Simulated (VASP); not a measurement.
# SrCd (Fm-3m) in VASP: single point with PBEsol

Aim: the single point of SrCd with PBEsol.

All numbers are computed with VASP 6.6.1; they aren't measurements. Logs are shortened: lines on timing, memory, paths and dates and some standing lists are left out, and cuts for length are marked.

## Step 1: The cell of the first run

It takes space group Fm-3m (No. 225, cubic). Conventional cell: a = 6.354 Å, b = 6.354 Å, c = 6.354 Å, α = 90.00°, β = 90.00°, γ = 90.00°. Sr (site symmetry m-3m) has 6 Cd at 3.18 Å within 4.2 Å. Cd (site symmetry m-3m) has 6 Sr at 3.18 Å within 4.2 Å.

## Step 2: Single point, PBEsol

File INCAR:

```
PREC     = Accurate       # precision mode
ENCUT    = 520            # plane-wave cutoff, eV
EDIFF    = 1E-7           # SCF threshold, eV
ISMEAR   = 0              # smearing method
SIGMA    = 0.15           # smearing width, eV
LREAL    = F              # projectors in reciprocal space
LASPH    = T              # aspherical terms in the spheres
NELM     = 80             # most SCF steps
ALGO     = Fast           # electronic algorithm
ISIF     = 2              # what is computed and relaxed
LWAVE    = F              # write WAVECAR
LCHARG   = F              # write CHGCAR
GGA      = PS             # functional
NBANDS   = 18             # bands
```

File KPOINTS:

```
Automatic mesh
0
Gamma
  14 14 14
```

File POSCAR:

```
SrCd
1.0
    4.2362442740      1.0590610685      1.0590610685
    1.0590610685      4.2362442740      1.0590610685
    1.0590610685      1.0590610685      4.2362442740
Sr Cd
1 1
Direct
    0.5000000000      0.5000000000      0.5000000000
    0.0000000000      0.0000000000      0.0000000000
```

Potentials or basis: VASP PAW PBE potentials, release 64 (Sr_sv, Cd).

The run is started by

```sh
$ cat potpaw_PBE.64/Sr_sv/POTCAR potpaw_PBE.64/Cd/POTCAR > POTCAR
$ mpirun -np 1 vasp_std > vasp.out
```

OUTCAR:

```text
PREC = Accurate
   ENCUT = 520
   EDIFF = 1E-7
   ISMEAR = 0
   LREAL = F
   LASPH = T
   NELM = 80
   ISIF = 2
   GGA = PS

 ion  position               nearest neighbor table
   1  0.500  0.500  0.500-   2 3.18   2 3.18   2 3.18   2 3.18   2 3.18   2 3.18
   2  0.000  0.000  0.000-   1 3.18   1 3.18   1 3.18   1 3.18   1 3.18   1 3.18

  LATTYP: Found a face centered cubic cell.
 ALAT       =     6.3543664110

  Lattice vectors:

 A1 = (   4.2362442740,   1.0590610685,   1.0590610685)
 A2 = (   1.0590610685,   4.2362442740,   1.0590610685)
 A3 = (   1.0590610685,   1.0590610685,   4.2362442740)

Analysis of symmetry for initial positions (statically):
=====================================================================
 Subroutine PRICEL returns:
 Original cell was already a primitive cell.

 Routine SETGRP: Setting up the symmetry group for a
 face centered cubic supercell.

 Subroutine GETGRP returns: Found 48 space group operations
 (whereof 48 operations were pure point group operations)
 out of a pool of 48 trial point group operations.

The static configuration has the point symmetry O_h .

Analysis of symmetry for dynamics (positions and initial velocities):
=====================================================================
 Subroutine PRICEL returns:
 Original cell was already a primitive cell.

 Routine SETGRP: Setting up the symmetry group for a
 face centered cubic supercell.

 Subroutine GETGRP returns: Found 48 space group operations
 (whereof 48 operations were pure point group operations)
 out of a pool of 48 trial point group operations.

The dynamic configuration has the point symmetry O_h .

 Subroutine INISYM returns: Found 48 space group operations
 (whereof 48 operations are pure point group operations),
 and found     1 'primitive' translations

----------------------------------------------------------------------------------------

                                     Primitive cell

  volume of cell :      64.1441

  direct lattice vectors                    reciprocal lattice vectors
     4.236244274  1.059061068  1.059061068     0.262286837 -0.052457367 -0.052457367
     1.059061068  4.236244274  1.059061068    -0.052457367  0.262286837 -0.052457367
     1.059061068  1.059061068  4.236244274    -0.052457367 -0.052457367  0.262286837

  length of vectors
     4.493215579  4.493215579  4.493215579     0.272576477  0.272576477  0.272576477

  position of ions in fractional coordinates (direct lattice)
     0.500000000  0.500000000  0.500000000
     0.000000000  0.000000000  0.000000000

  ion indices of the primitive-cell ions
   primitive index   ion index
                 1           1
                 2           2

----------------------------------------------------------------------------------------

 KPOINTS: Automatic mesh

Automatic generation of k-mesh.
 Grid dimensions read from file:
 generate k-points for:   14   14   14

 Generating k-lattice:

  Cartesian coordinates                     Fractional coordinates (reciprocal lattice)
     0.018734774 -0.003746955 -0.003746955     0.071428571  0.000000000  0.000000000
    -0.003746955  0.018734774 -0.003746955     0.000000000  0.071428571  0.000000000
    -0.003746955 -0.003746955  0.018734774     0.000000000  0.000000000  0.071428571

  Length of vectors
     0.019469748  0.019469748  0.019469748

  Shift w.r.t. Gamma in fractional coordinates (k-lattice)
     0.000000000  0.000000000  0.000000000

 Subroutine IBZKPT returns following result:
 ===========================================

 Found    104 irreducible k-points:

 Following reciprocal coordinates:
            Coordinates               Weight
  0.000000  0.000000  0.000000      1.000000
  0.071429 -0.000000  0.000000      8.000000
  0.142857 -0.000000  0.000000      8.000000
  0.214286  0.000000  0.000000      8.000000
  0.285714  0.000000  0.000000      8.000000
  0.357143 -0.000000 -0.000000      8.000000
[... 16 lines left out ...]
  0.214286  0.142857  0.000000     24.000000
  0.285714  0.142857  0.000000     24.000000
 [... further k-points ...]
   k-points           NKPTS =    104   k-points in BZ     NKDIM =    104   number of bands    NBANDS=     18
   number of dos      NEDOS =    301   number of ions     NIONS =      2
   total plane-waves  NPLWV =  46656
   dimension x,y,z NGX =    36 NGY =   36 NGZ =   36
   dimension x,y,z NGXF=    72 NGYF=   72 NGZF=   72
   ions per type =               1   1
   NGX,Y,Z   is equivalent  to a cutoff of  13.32, 13.32, 13.32 a.u.
   NGXF,Y,Z  is equivalent  to a cutoff of  26.64, 26.64, 26.64 a.u.
 SYSTEM =  unknown system
   PREC   = accura    normal or accurate (medium, high low for compatibility)
   ISTART =      0    job   : 0-new  1-cont  2-samecut
   ICHARG =      2    charge: 1-file 2-atom 10-const
   ISPIN  =      1    spin polarized calculation?
   LNONCOLLINEAR =      F non collinear calculations
   LSORBIT =      F    spin-orbit coupling
   LASPH  =      T    aspherical Exc in radial PAW
   ENCUT  =  520.0 eV  38.22 Ry    6.18 a.u.   8.35  8.35  8.35*2*pi/ulx,y,z
   NELM   =     80;   NELMIN=  2; NELMDL= -5     # of ELM steps
   EDIFF  = 0.1E-06   stopping-criterion for ELM
   LREAL  =      F    real-space projection
   EDIFFG = 0.1E-05   stopping-criterion for IOM
   NSW    =      0    number of steps for IOM
   IBRION =     -1    ionic relax: 0-MD 1-quasi-New 2-CG
   NFREE  =      0    steps in history (QN), initial steepest desc. (CG)
   ISIF   =      2    stress and relaxation
   ISYM   =      2    0-nonsym 1-usesym 2-fastsym
   POTIM  = 0.5000    time-step for ionic-motion
   TEBEG  =    0.0;   TEEND  =   0.0 temperature during run
   PSTRESS=    0.0 pullay stress
   NELECT =      22.0000    total number of electrons
   NUPDOWN=      -1.0000    fix difference up-down
   EMIN   =  10.00;   EMAX   =-10.00  energy-range for DOS
   EFERMI =   0.00;   METHOD = LEGACY
   ISMEAR =     0;   SIGMA  =   0.15  broadening in eV -4-tet -1-fermi 0-gaus
   EFERMI_NEDOS =   21; number of points for ismear=-14 and -15
   IALGO  =     68    algorithm
   IMIX   =      4    mixing-type and parameters
     AMIX     =   0.40;   BMIX     =  1.00
     AMIX_MAG =   1.60;   BMIX_MAG =  1.00
  volume/ion in A,a.u.               =      32.07       216.43
  Fermi-wavevector in a.u.,A,eV,Ry     =   1.145944  2.165521 17.867009  1.313188
  Thomas-Fermi vector in A             =   2.282631
   LORBIT       =      0    0 simple, 1 ext, 2 COOP (PROOUT), +10 PAW based schemes
   GGA     = PS    functional components
   LHFCALC =     F    Hartree Fock is set to
   AEXX    =    0.0000 exact exchange contribution
   IVDW    =     0    specifies the selected vdW correction
   LEPSILON=     F    determine dielectric tensor
   LRPA    =     F    only Hartree local field effects (RPA)
 non-spin polarized calculation
 RMM-DIIS sequential band-by-band and
 Gauss-broadening in eV      SIGMA  =   0.15
  energy-cutoff  :      520.00
  volume of cell :       64.14
 maximum number of plane-waves:      1759
 NGX is ok and might be reduce to    36
   NGX = 17   NGY = 17   NGZ = 17

 number of electron      22.0000003 magnetization

 Free energy of the ion-electron system (eV)
  ---------------------------------------------------
  ext. energy  EPLUGINS =         0.00000000
  ---------------------------------------------------
  free energy    TOTEN  =        -3.12014443 eV

  energy without entropy =       -3.10253726  energy(sigma->0) =       -3.11134085

 E-fermi :   2.2000     XC(G=0):  -9.2425

 val. band max:        2.1741999777   @ k =  -0.3571   0.4286   0.1429
 cond. band min:       2.2116608698   @ k =  -0.3571   0.2857   0.0714
 fundamental gap:      0.0374608921
 Fermi energy:         2.1999511856

 k-point     1 :       0.0000    0.0000    0.0000
  band No.  band energies     occupation
      1     -33.4230      2.00000
      2     -15.4489      2.00000
      3     -15.4489      2.00000
      4     -15.4489      2.00000
      5      -6.8971      2.00000
      6      -6.8971      2.00000
[... 10 lines left out ...]
     17       6.8235      0.00000
     18       6.8235      0.00000

 k-point     2 :       0.0714   -0.0000    0.0000
  band No.  band energies     occupation
      1     -33.4226      2.00000
      2     -15.4575      2.00000
      3     -15.4508      2.00000
      4     -15.4508      2.00000
      5      -6.8907      2.00000
      6      -6.8907      2.00000
[... 10 lines left out ...]
     17       7.4303      0.00000
     18       7.4303      0.00000

 k-point     3 :       0.1429   -0.0000    0.0000
  band No.  band energies     occupation
      1     -33.4214      2.00000
      2     -15.4816      2.00000
      3     -15.4561      2.00000
      4     -15.4561      2.00000
      5      -6.8728      2.00000
      6      -6.8728      2.00000
[... 10 lines left out ...]
     17       8.3439      0.00000
     18       8.3439      0.00000

 k-point     4 :       0.2143    0.0000    0.0000
  band No.  band energies     occupation
      1     -33.4196      2.00000
      2     -15.5159      2.00000
      3     -15.4638      2.00000
      4     -15.4638      2.00000
      5      -6.8470      2.00000
      6      -6.8470      2.00000
[... 375 lines left out ...]
      4     -15.4597      2.00000
      5      -6.8885      2.00000
      6      -6.8522      2.00000
[... 10 lines left out ...]
     17       7.5292      0.00000
     18       8.2187      0.00000

 k-point    23 :       0.2143    0.1429    0.0000
  band No.  band energies     occupation
      1     -33.4196      2.00000
      2     -15.5089      2.00000
      3     -15.4661      2.00000
      4     -15.4659      2.00000
      5      -6.8787      2.00000
      6      -6.8347      2.00000
[... 10 lines left out ...]
     17       8.0230      0.00000
     18       8.8749      0.00000

 k-point    24 :       0.2857    0.1429    0.0000
  band No.  band energies     occupation
      1     -33.4179      2.00000
      2     -15.5370      2.00000
      3     -15.4751      2.00000
      4     -15.4735      2.00000
      5      -6.8590      2.00000
      6      -6.8170      2.00000
[... 10 lines left out ...]
     17       8.6357      0.00000
     18       9.6349      0.00000

 [... further k-points ...]

------------------------ aborting loop because EDIFF is reached ----------------------------------------

  FORCE on cell =-STRESS in cart. coord.  units (eV):
  Direction    XX          YY          ZZ          XY          YZ          ZX
  --------------------------------------------------------------------------------------
  -------------------------------------------------------------------------------------
  Total        1.9055966      1.9055966      1.9055966      0.0000000      0.0000000      0.0000000
  in kB       47.5975707     47.5975707     47.5975707      0.0000000      0.0000000      0.0000000
  external PRESSURE =      47.5975707 kB  Pullay stress =       0.0000000 kB

 VOLUME and BASIS-vectors are now :
 -----------------------------------------------------------------------------
  energy-cutoff  :      520.00
  volume of cell :       64.14
      direct lattice vectors                 reciprocal lattice vectors
     4.236244274  1.059061068  1.059061068     0.262286837 -0.052457367 -0.052457367
     1.059061068  4.236244274  1.059061068    -0.052457367  0.262286837 -0.052457367
     1.059061068  1.059061068  4.236244274    -0.052457367 -0.052457367  0.262286837

 POSITION                                       TOTAL-FORCE (eV/Angst)
 -----------------------------------------------------------------------------------
      3.17718      3.17718      3.17718         0.000000     -0.000000      0.000000
      0.00000      0.00000      0.00000        -0.000000      0.000000     -0.000000
 -----------------------------------------------------------------------------------
    total drift:                                0.000000      0.000000      0.000000

  FREE ENERGIE OF THE ION-ELECTRON SYSTEM (eV)
  ---------------------------------------------------
  free  energy   TOTEN  =        -3.1201444312 eV

  energy  without entropy=       -3.1025372633  energy(sigma->0) =       -3.11134085
```

Wall time 3.1 min (1 thread of AMD EPYC 7R13 (Zen 3), shared host); peak memory 0.27 GiB.

Results:

```yaml
Free_energy: -3.1201 eV
Pressure: 4.8 GPa
Band_gap_on_the_k_mesh: zero (bands 11 and 12 overlap by 3.10 eV)
```

Levels at points of the mesh, in eV from the Fermi level:
| k point | band 7 | band 8 | band 9 | band 10 | band 11 | band 12 | band 13 | band 14 | band 15 | band 16 |
| --- | --- | --- | --- | --- | --- | --- | --- | --- | --- | --- |
| (0.00, 0.00, 0.00) | -9.00 | -9.00 | -9.00 | -5.90 | 2.70 | 2.70 | 2.70 | 4.00 | 4.00 | 4.62 |
| (0.50, 0.00, 0.00) | -8.97 | -8.93 | -8.93 | -3.24 | -2.23 | 0.83 | 0.83 | 4.59 | 4.59 | 4.81 |
| (0.50, 0.50, 0.00) | -9.05 | -8.89 | -8.89 | -3.78 | -0.64 | 0.95 | 2.30 | 2.30 | 4.92 | 4.98 |

Caveat: the cell stands under pressure; the PAW data sets were made with another functional, which shifts forces and pressure a little.

The gap in the log of VASP goes by the Fermi energy; the results here count the filled bands.